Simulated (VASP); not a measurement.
# MnAu4: how cutoff and mesh change the moments

How far do the magnetic moments of MnAu4 depend on cutoff and mesh? The starting structure is a computed structure from the Materials Project. The reference starts from ferromagnetic moments.

Main program and level: VASP 6.6.1; Kohn-Sham DFT with plane waves and PAW; PBEsol.

## 1. Set-up

The structure is tetragonal, space group I4/m (No. 87). Conventional cell: a = 6.531 Å, b = 6.531 Å, c = 4.002 Å, α = 90.00°, β = 90.00°, γ = 90.00°. Au has 9 Au at 2.85 to 2.98 Å and 3 Mn at 2.86 to 2.93 Å nearest. Mn has 12 Au at 2.86 to 2.93 Å nearest. Farther neighbours are not listed.

As a file:

```
Au Mn
1.0
    -3.26528    3.26528    2.00106
     3.26528   -3.26528    2.00106
     3.26528    3.26528   -2.00106
Au Mn
4 1
Direct
  0.60154 0.20461 0.80616
  0.79539 0.60154 0.39693
  0.20461 0.39846 0.60307
  0.39846 0.79539 0.19384
  0.00000 0.00000 0.00000
```

## 2. Reference run

INCAR reads:

```
SYSTEM = MnAu4
PREC = Accurate
ENCUT = 400
EDIFF = 1E-07
NELM = 200
ISMEAR = 1
SIGMA = 0.15
LREAL = .FALSE.
ALGO = Normal
GGA = PS
NBANDS = 40
ISPIN = 2
MAGMOM = 0 0 0 0 4.8
LASPH = .TRUE.
LMAXMIX = 4
LORBIT = 11
LWAVE = .FALSE.
LCHARG = .FALSE.
KPAR = 8
```

POSCAR reads:

```
MnAu4
1.0
   -3.2652766479      3.2652766479      2.0010586799
    3.2652766479     -3.2652766479      2.0010586799
    3.2652766479      3.2652766479     -2.0010586799
Au Mn
4 1
Direct
    0.6015449650      0.2046117350      0.8061567000
    0.7953882650      0.6015449650      0.3969332300
    0.2046117350      0.3984550350      0.6030667700
    0.3984550350      0.7953882650      0.1938433000
    0.0000000000      0.0000000000      0.0000000000
```

KPOINTS reads:

```
Automatic mesh
0
Gamma
10 10 10
0 0 0
```

The projector-augmented-wave data sets are Au and Mn_pv (PBE family, release 64).

Run with:

```console
$ mpirun -np 8 vasp_std
```

Log:

```text
[banner, memory and clock lines left out]
running    8 mpi-ranks, on    1 nodes
 distrk:  each k-point on    1 cores,    8 groups
 distr:  one band on    1 cores,    1 groups

 POSCAR found type information on POSCAR AuMn
 POSCAR found :  2 types and       5 ions
|                                                                             |
|           W    W    AA    RRRRR   N    N  II  N    N   GGGG   !!!           |
|           W    W   A  A   R    R  NN   N  II  NN   N  G    G  !!!           |
|           W    W  A    A  R    R  N N  N  II  N N  N  G       !!!           |
|           W WW W  AAAAAA  RRRRR   N  N N  II  N  N N  G  GGG   !            |
|           WW  WW  A    A  R   R   N   NN  II  N   NN  G    G                |
|           W    W  A    A  R    R  N    N  II  N    N   GGGG   !!!           |
|                                                                             |
|     For optimal performance we recommend to set                             |
|       NCORE = 2 up to number-of-cores-per-socket                            |
|     NCORE specifies how many cores store one orbital (NPAR=cpu/NCORE).      |
|     This setting can greatly improve the performance of VASP for DFT.       |
|     The default, NCORE=1 might be grossly inefficient on modern             |
|     multi-core architectures or massively parallel machines. Do your        |
|     Unfortunately you need to use the default for GW and RPA                |
|     calculations (for HF NCORE is supported but not extensively tested      |
|     yet).                                                                   |
|                                                                             |

|                                                                             |
|               ----> ADVICE to this user running VASP <----                  |
|                                                                             |
|     You enforced a specific xc type in the INCAR file but a different       |
|     [... a line on the potential file left out ...]
|     I HOPE YOU KNOW WHAT YOU ARE DOING!                                     |
|                                                                             |

 LDA part: xc-table for (Slater+PW92), standard interpolation
 POSCAR, INCAR and KPOINTS ok, starting setup
 FFT: planning ... GRIDC
 FFT: planning ... GRID_SOFT
 FFT: planning ... GRID
 WAVECAR not read
 entering main loop
       N       E                     dE             d eps       ncg     rms          rms(c)
DAV:   1     0.399851666382E+03    0.39985E+03   -0.25252E+04 24848   0.121E+03
DAV:   2    -0.120054760287E+02   -0.41186E+03   -0.38865E+03 23840   0.331E+02
DAV:   3    -0.276414659579E+02   -0.15636E+02   -0.15362E+02 26392   0.716E+01
DAV:   4    -0.278153409943E+02   -0.17388E+00   -0.17379E+00 25064   0.757E+00
DAV:   5    -0.278182818909E+02   -0.29409E-02   -0.29408E-02 26656   0.101E+00    0.200E+01
DAV:   6    -0.260164823069E+02    0.18018E+01   -0.10299E+01 24432   0.255E+01    0.130E+01
DAV:   7    -0.260260935050E+02   -0.96112E-02   -0.82415E+00 25456   0.315E+01    0.119E+01
DAV:   8    -0.256087809762E+02    0.41731E+00   -0.15335E+00 25360   0.860E+00    0.521E+00
DAV:   9    -0.256018859061E+02    0.68951E-02   -0.15991E-01 28584   0.341E+00    0.214E+00
DAV:  10    -0.256128143338E+02   -0.10928E-01   -0.25672E-02 25416   0.136E+00    0.413E-01
DAV:  11    -0.256140994440E+02   -0.12851E-02   -0.23963E-03 27032   0.494E-01    0.115E-01
DAV:  12    -0.256142217222E+02   -0.12228E-03   -0.21693E-04 25648   0.896E-02    0.388E-02
DAV:  13    -0.256142206571E+02    0.10651E-05   -0.23215E-05 26520   0.302E-02    0.153E-02
DAV:  14    -0.256142207576E+02   -0.10049E-06   -0.61386E-06 25688   0.137E-02    0.708E-03
DAV:  15    -0.256142209076E+02   -0.14997E-06   -0.64433E-07 25752   0.657E-03    0.388E-03
DAV:  16    -0.256142211277E+02   -0.22009E-06   -0.68262E-08 14824   0.154E-03    0.141E-03
DAV:  17    -0.256142211095E+02    0.18148E-07   -0.13938E-08 13072   0.920E-04
   1 F= -.25614221E+02 E0= -.25614227E+02  d E =0.171450E-04  mag=     4.1461
```

The job ended after 2.2 min (8 MPI ranks of AMD EPYC 7R43, shared host; peak memory 4.8 GiB; 16 min of CPU time).

Lines that name or quote the potential files are left out of all logs, and their timing lines are given in words.

OUTCAR, selected parts (step 2):

```text
ion  position               nearest neighbor table
   1  0.602  0.205  0.806-   4 2.85   4 2.85   5 2.86   5 2.86   2 2.88   3 2.88   3 2.91   2 2.91
                             2 2.91   3 2.91   5 2.93   4 2.98
   2  0.795  0.602  0.397-   3 2.85   3 2.85   5 2.86   5 2.86   4 2.88   1 2.88   1 2.91   4 2.91
                             4 2.91   1 2.91   5 2.93   3 2.98
   3  0.205  0.398  0.603-   2 2.85   2 2.85   5 2.86   5 2.86   4 2.88   1 2.88   1 2.91   4 2.91
                             1 2.91   4 2.91   5 2.93   2 2.98
   4  0.398  0.795  0.194-   1 2.85   1 2.85   5 2.86   5 2.86   2 2.88   3 2.88   2 2.91   3 2.91
                             2 2.91   3 2.91   5 2.93   1 2.98
   5  0.000  0.000  0.000-   2 2.86   1 2.86   4 2.86   2 2.86   3 2.86   1 2.86   4 2.86   3 2.86
                             2 2.93   3 2.93   1 2.93   4 2.93

  LATTYP: Found a body centered tetragonal cell.
 ALAT       =     6.5305532958
 C/A-ratio  =     0.6128297525

 Subroutine GETGRP returns: Found  8 space group operations
 (whereof  8 operations were pure point group operations)

The static configuration has the point symmetry C_4h.

 Found    144 irreducible k-points:

   k-points           NKPTS =    144   k-points in BZ     NKDIM =    144   number of bands    NBANDS=     40

   dimension x,y,z NGX =    36 NGY =   36 NGZ =   36
   dimension x,y,z NGXF=    72 NGYF=   72 NGZF=   72

   ENCUT  =  400.0 eV  29.40 Ry    5.42 a.u.   8.21  8.21  8.21*2*pi/ulx,y,z

   NELECT =      57.0000    total number of electrons

 k-points in reciprocal lattice and weights: Automatic mesh
   0.00000000  0.00000000  0.00000000       0.001
   0.10000000  0.00000000  0.00000000       0.008
   0.20000000  0.00000000  0.00000000       0.008
   0.30000000  0.00000000  0.00000000       0.008
   0.40000000 -0.00000000  0.00000000       0.008
   0.50000000  0.00000000  0.00000000       0.004
   0.10000000  0.10000000  0.00000000       0.008
   0.20000000  0.10000000  0.00000000       0.008
  -0.10000000 -0.20000000  0.00000000       0.008
[...]
-0.40000000 -0.40000000  0.40000000       0.002
   0.50000000  0.50000000  0.50000000       0.001

 average (electrostatic) potential at core
       1 -64.7956       2 -64.7956       3 -64.7956       4 -64.7956       5 -65.9407

 E-fermi :   8.6897

 spin component 1
 k-point     1 :       0.0000    0.0000    0.0000
  band No.  band energies     occupation
    ...
     25       6.3979      1.00000
     26       6.5197      1.00000
     27       6.5922      1.00000
     28       6.9471      1.00000
     29       6.9471      1.00000
     30       9.7634     -0.00000
     31      10.3323     -0.00000
     32      10.3323     -0.00000
     33      11.0348     -0.00000
     34      15.7758      0.00000
    ...

 k-point     2 :       0.1000    0.0000    0.0000
  band No.  band energies     occupation
    ...
     25       6.2008      1.00000
     26       6.6098      1.00000
     27       6.6867      1.00000
     28       6.9286      1.00000
     29       6.9692      1.00000
     30       9.5097     -0.00000
     31      10.0203     -0.00000
     32      10.9541     -0.00000
     33      11.6411     -0.00000
     34      13.9888      0.00000
    ...

 k-point     3 :       0.2000    0.0000    0.0000
  band No.  band energies     occupation
    ...
     25       6.1073      1.00000
     26       6.6463      1.00000
     27       6.7810      1.00000
     28       6.8647      1.00000
     29       6.9136      1.00000
     30       9.2900     -0.00000
     31       9.6600     -0.00000
     32      11.6932      0.00000
     33      12.1106      0.00000
     34      12.6349      0.00000
    ...

 k-point     4 :       0.3000    0.0000    0.0000
  band No.  band energies     occupation
    ...
     25       6.1554      1.00000
     26       6.5138      1.00000
     27       6.6933      1.00000
     28       6.8083      1.00000
     29       6.8782      1.00000
     30       8.9696     -0.01204
     31       9.4393     -0.00000
     32       9.8652     -0.00000
     33      11.4079     -0.00000
     34      12.4883      0.00000
    ...

 k-point     5 :       0.4000   -0.0000    0.0000
  band No.  band energies     occupation
    ...
     27       6.5642      1.00000
     28       6.7567      1.00000
     29       6.8660      1.00000
     30       8.1428      1.00000
     31       8.3031      1.00081
     32       9.7789     -0.00000
     33      10.6768     -0.00000
     34      11.9887      0.00000
     35      13.8593      0.00000
     36      14.4908      0.00000
    ...

 k-point     6 :       0.5000    0.0000    0.0000
  band No.  band energies     occupation
    ...
     27       6.8273      1.00000
     28       6.9345      1.00000
     29       6.9939      1.00000
     30       7.2527      1.00000
     31       7.6343      1.00000
     32      10.1223     -0.00000
     33      10.2157     -0.00000
     34      11.8403      0.00000
     35      14.0207      0.00000
     36      14.1285      0.00000
    ...

  Total       -3.3446737     -3.3446737     -3.3394913      0.0000001      0.0000000      0.0000000
  in kB      -62.7920352    -62.7920352    -62.6947417      0.0000018      0.0000000      0.0000000
  external PRESSURE =     -62.7596040 kB  Pullay stress =       0.0000000 kB

  energy-cutoff  :      400.00
  volume of cell :       85.34
      direct lattice vectors                 reciprocal lattice vectors
    -3.265276648  3.265276648  2.001058680     0.000000000  0.153126382  0.249867735
     3.265276648 -3.265276648  2.001058680     0.153126382  0.000000000  0.249867735
     3.265276648  3.265276648 -2.001058680     0.153126382  0.153126382  0.000000000

 POSITION                                       TOTAL-FORCE (eV/Angst)
 -----------------------------------------------------------------------------------
      1.33623      3.92842      0.00000         0.013749      0.004055     -0.000000
      0.66314      1.92905      2.00106         0.004055     -0.013749      0.000000
      2.60213      1.33623     -0.00000        -0.004055      0.013749     -0.000000
      1.92905     -0.66314      2.00106        -0.013749     -0.004055      0.000000
      0.00000      0.00000      0.00000         0.000000     -0.000000      0.000000
 -----------------------------------------------------------------------------------
    total drift:                                0.000000      0.000000      0.000000

  FREE ENERGIE OF THE ION-ELECTRON SYSTEM (eV)
  ---------------------------------------------------
  free  energy   TOTEN  =       -25.6142211095 eV

  energy  without entropy=      -25.6142382545  energy(sigma->0) =      -25.61422682

 total charge
# of ion       s       p       d       tot
------------------------------------------
    1        0.573   0.371   8.706   9.650
    2        0.573   0.371   8.706   9.650
    3        0.573   0.371   8.706   9.650
    4        0.573   0.371   8.706   9.650
    5        0.247   6.185   4.927  11.358
--------------------------------------------------
tot          2.540   7.669  39.749  49.958

 magnetization (x)
# of ion       s       p       d       tot
------------------------------------------
    1       -0.019  -0.014   0.051   0.017
    2       -0.019  -0.014   0.051   0.017
    3       -0.019  -0.014   0.051   0.017
    4       -0.019  -0.014   0.051   0.017
    5        0.029   0.023   3.900   3.952
--------------------------------------------------
tot         -0.048  -0.033   4.102   4.022

[... 6 further parts left out ...]
```

The cell holds one magnetic atom, so no antiferromagnetic order fits into it. The PAW data sets were made with PBE, which is usual practice but a small mismatch for other functionals. At this level the cell is under a tension of 6.3 GPa, so at these settings it is away from equilibrium.

Reference: the moments inside the Mn spheres have a mean size of 3.95 μB, and the cell carries 4.15 μB, with no gap.

## 3. Run with a 5×5×5 mesh

Against step 2 the input has a 5×5×5 mesh.

INCAR is that of step 2.

POSCAR is that of step 2.

KPOINTS reads:

```
Automatic mesh
0
Gamma
5 5 5
0 0 0
```

Run with:

```console
$ mpirun -np 8 vasp_std
```

Log:

```text
[banner, memory and clock lines left out]
running    8 mpi-ranks, on    1 nodes
[...]
[... a notice as in an earlier step ...]

 [... a notice as in an earlier step ...]

 LDA part: xc-table for (Slater+PW92), standard interpolation
 POSCAR, INCAR and KPOINTS ok, starting setup
[...]
entering main loop
       N       E                     dE             d eps       ncg     rms          rms(c)
DAV:   1     0.401147092991E+03    0.40115E+03   -0.25090E+04  3584   0.121E+03
DAV:   2    -0.118251545858E+02   -0.41297E+03   -0.39077E+03  3496   0.332E+02
DAV:   3    -0.276394705929E+02   -0.15814E+02   -0.15561E+02  3864   0.719E+01
DAV:   4    -0.278135059918E+02   -0.17404E+00   -0.17395E+00  3640   0.760E+00
[...]
DAV:  15    -0.256194150823E+02   -0.22929E-06   -0.48149E-07  3712   0.443E-03    0.375E-03
DAV:  16    -0.256194152699E+02   -0.18763E-06   -0.69136E-08  2304   0.160E-03    0.139E-03
DAV:  17    -0.256194152532E+02    0.16727E-07   -0.15815E-08  1952   0.907E-04
   1 F= -.25619415E+02 E0= -.25618698E+02  d E =-.215228E-02  mag=     4.0219
```

Wall time 31 s (8 MPI ranks); peak memory 2.3 GiB.

OUTCAR, selected parts (step 3):

```text
  Total       -3.6405274     -3.6405274     -3.3265804      0.0000001     -0.0000000      0.0000000
  in kB      -68.3463149    -68.3463149    -62.4523563      0.0000026     -0.0000000      0.0000000
  external PRESSURE =     -66.3816620 kB  Pullay stress =       0.0000000 kB

 POSITION                                       TOTAL-FORCE (eV/Angst)
 -----------------------------------------------------------------------------------
      1.33623      3.92842      0.00000         0.025706      0.012021     -0.000000
      0.66314      1.92905      2.00106         0.012021     -0.025706      0.000000
      2.60213      1.33623     -0.00000        -0.012021      0.025706     -0.000000
      1.92905     -0.66314      2.00106        -0.025706     -0.012021      0.000000
      0.00000      0.00000      0.00000         0.000000     -0.000000      0.000000
 -----------------------------------------------------------------------------------
    total drift:                                0.000000      0.000000      0.000000

  FREE ENERGIE OF THE ION-ELECTRON SYSTEM (eV)
  ---------------------------------------------------
  free  energy   TOTEN  =       -25.6194152532 eV

  energy  without entropy=      -25.6172629702  energy(sigma->0) =      -25.61869783

 magnetization (x)
# of ion       s       p       d       tot
------------------------------------------
    1       -0.021  -0.019   0.045   0.004
    2       -0.021  -0.019   0.045   0.004
    3       -0.021  -0.019   0.045   0.004
    4       -0.021  -0.019   0.045   0.004
    5        0.028   0.021   3.863   3.912
--------------------------------------------------
tot         -0.056  -0.057   4.042   3.930

[... 1 part as in an earlier step ...]

[... 2 further parts left out ...]
[key lines of the parts left out:]
E-fermi :   8.7232
```

A 5×5×5 mesh: the moments inside the Mn spheres have a mean size of 3.91 μB, and the cell carries 4.02 μB, with no gap.

(Part 1 of 2 ends here.)

[Lines on the potential files, build, host, timing and source positions are cut from VASP's logs without a mark.]

[Logs are printed without paths, hosts, clocks, repeated set-up lines and the standing remarks that a program may print on its own settings, such as how far it seeks lower states.]

[Hosts, paths, dates, database ids (printed as entryN), source tags and the programs' standing remarks are cut or masked in the printed files.]
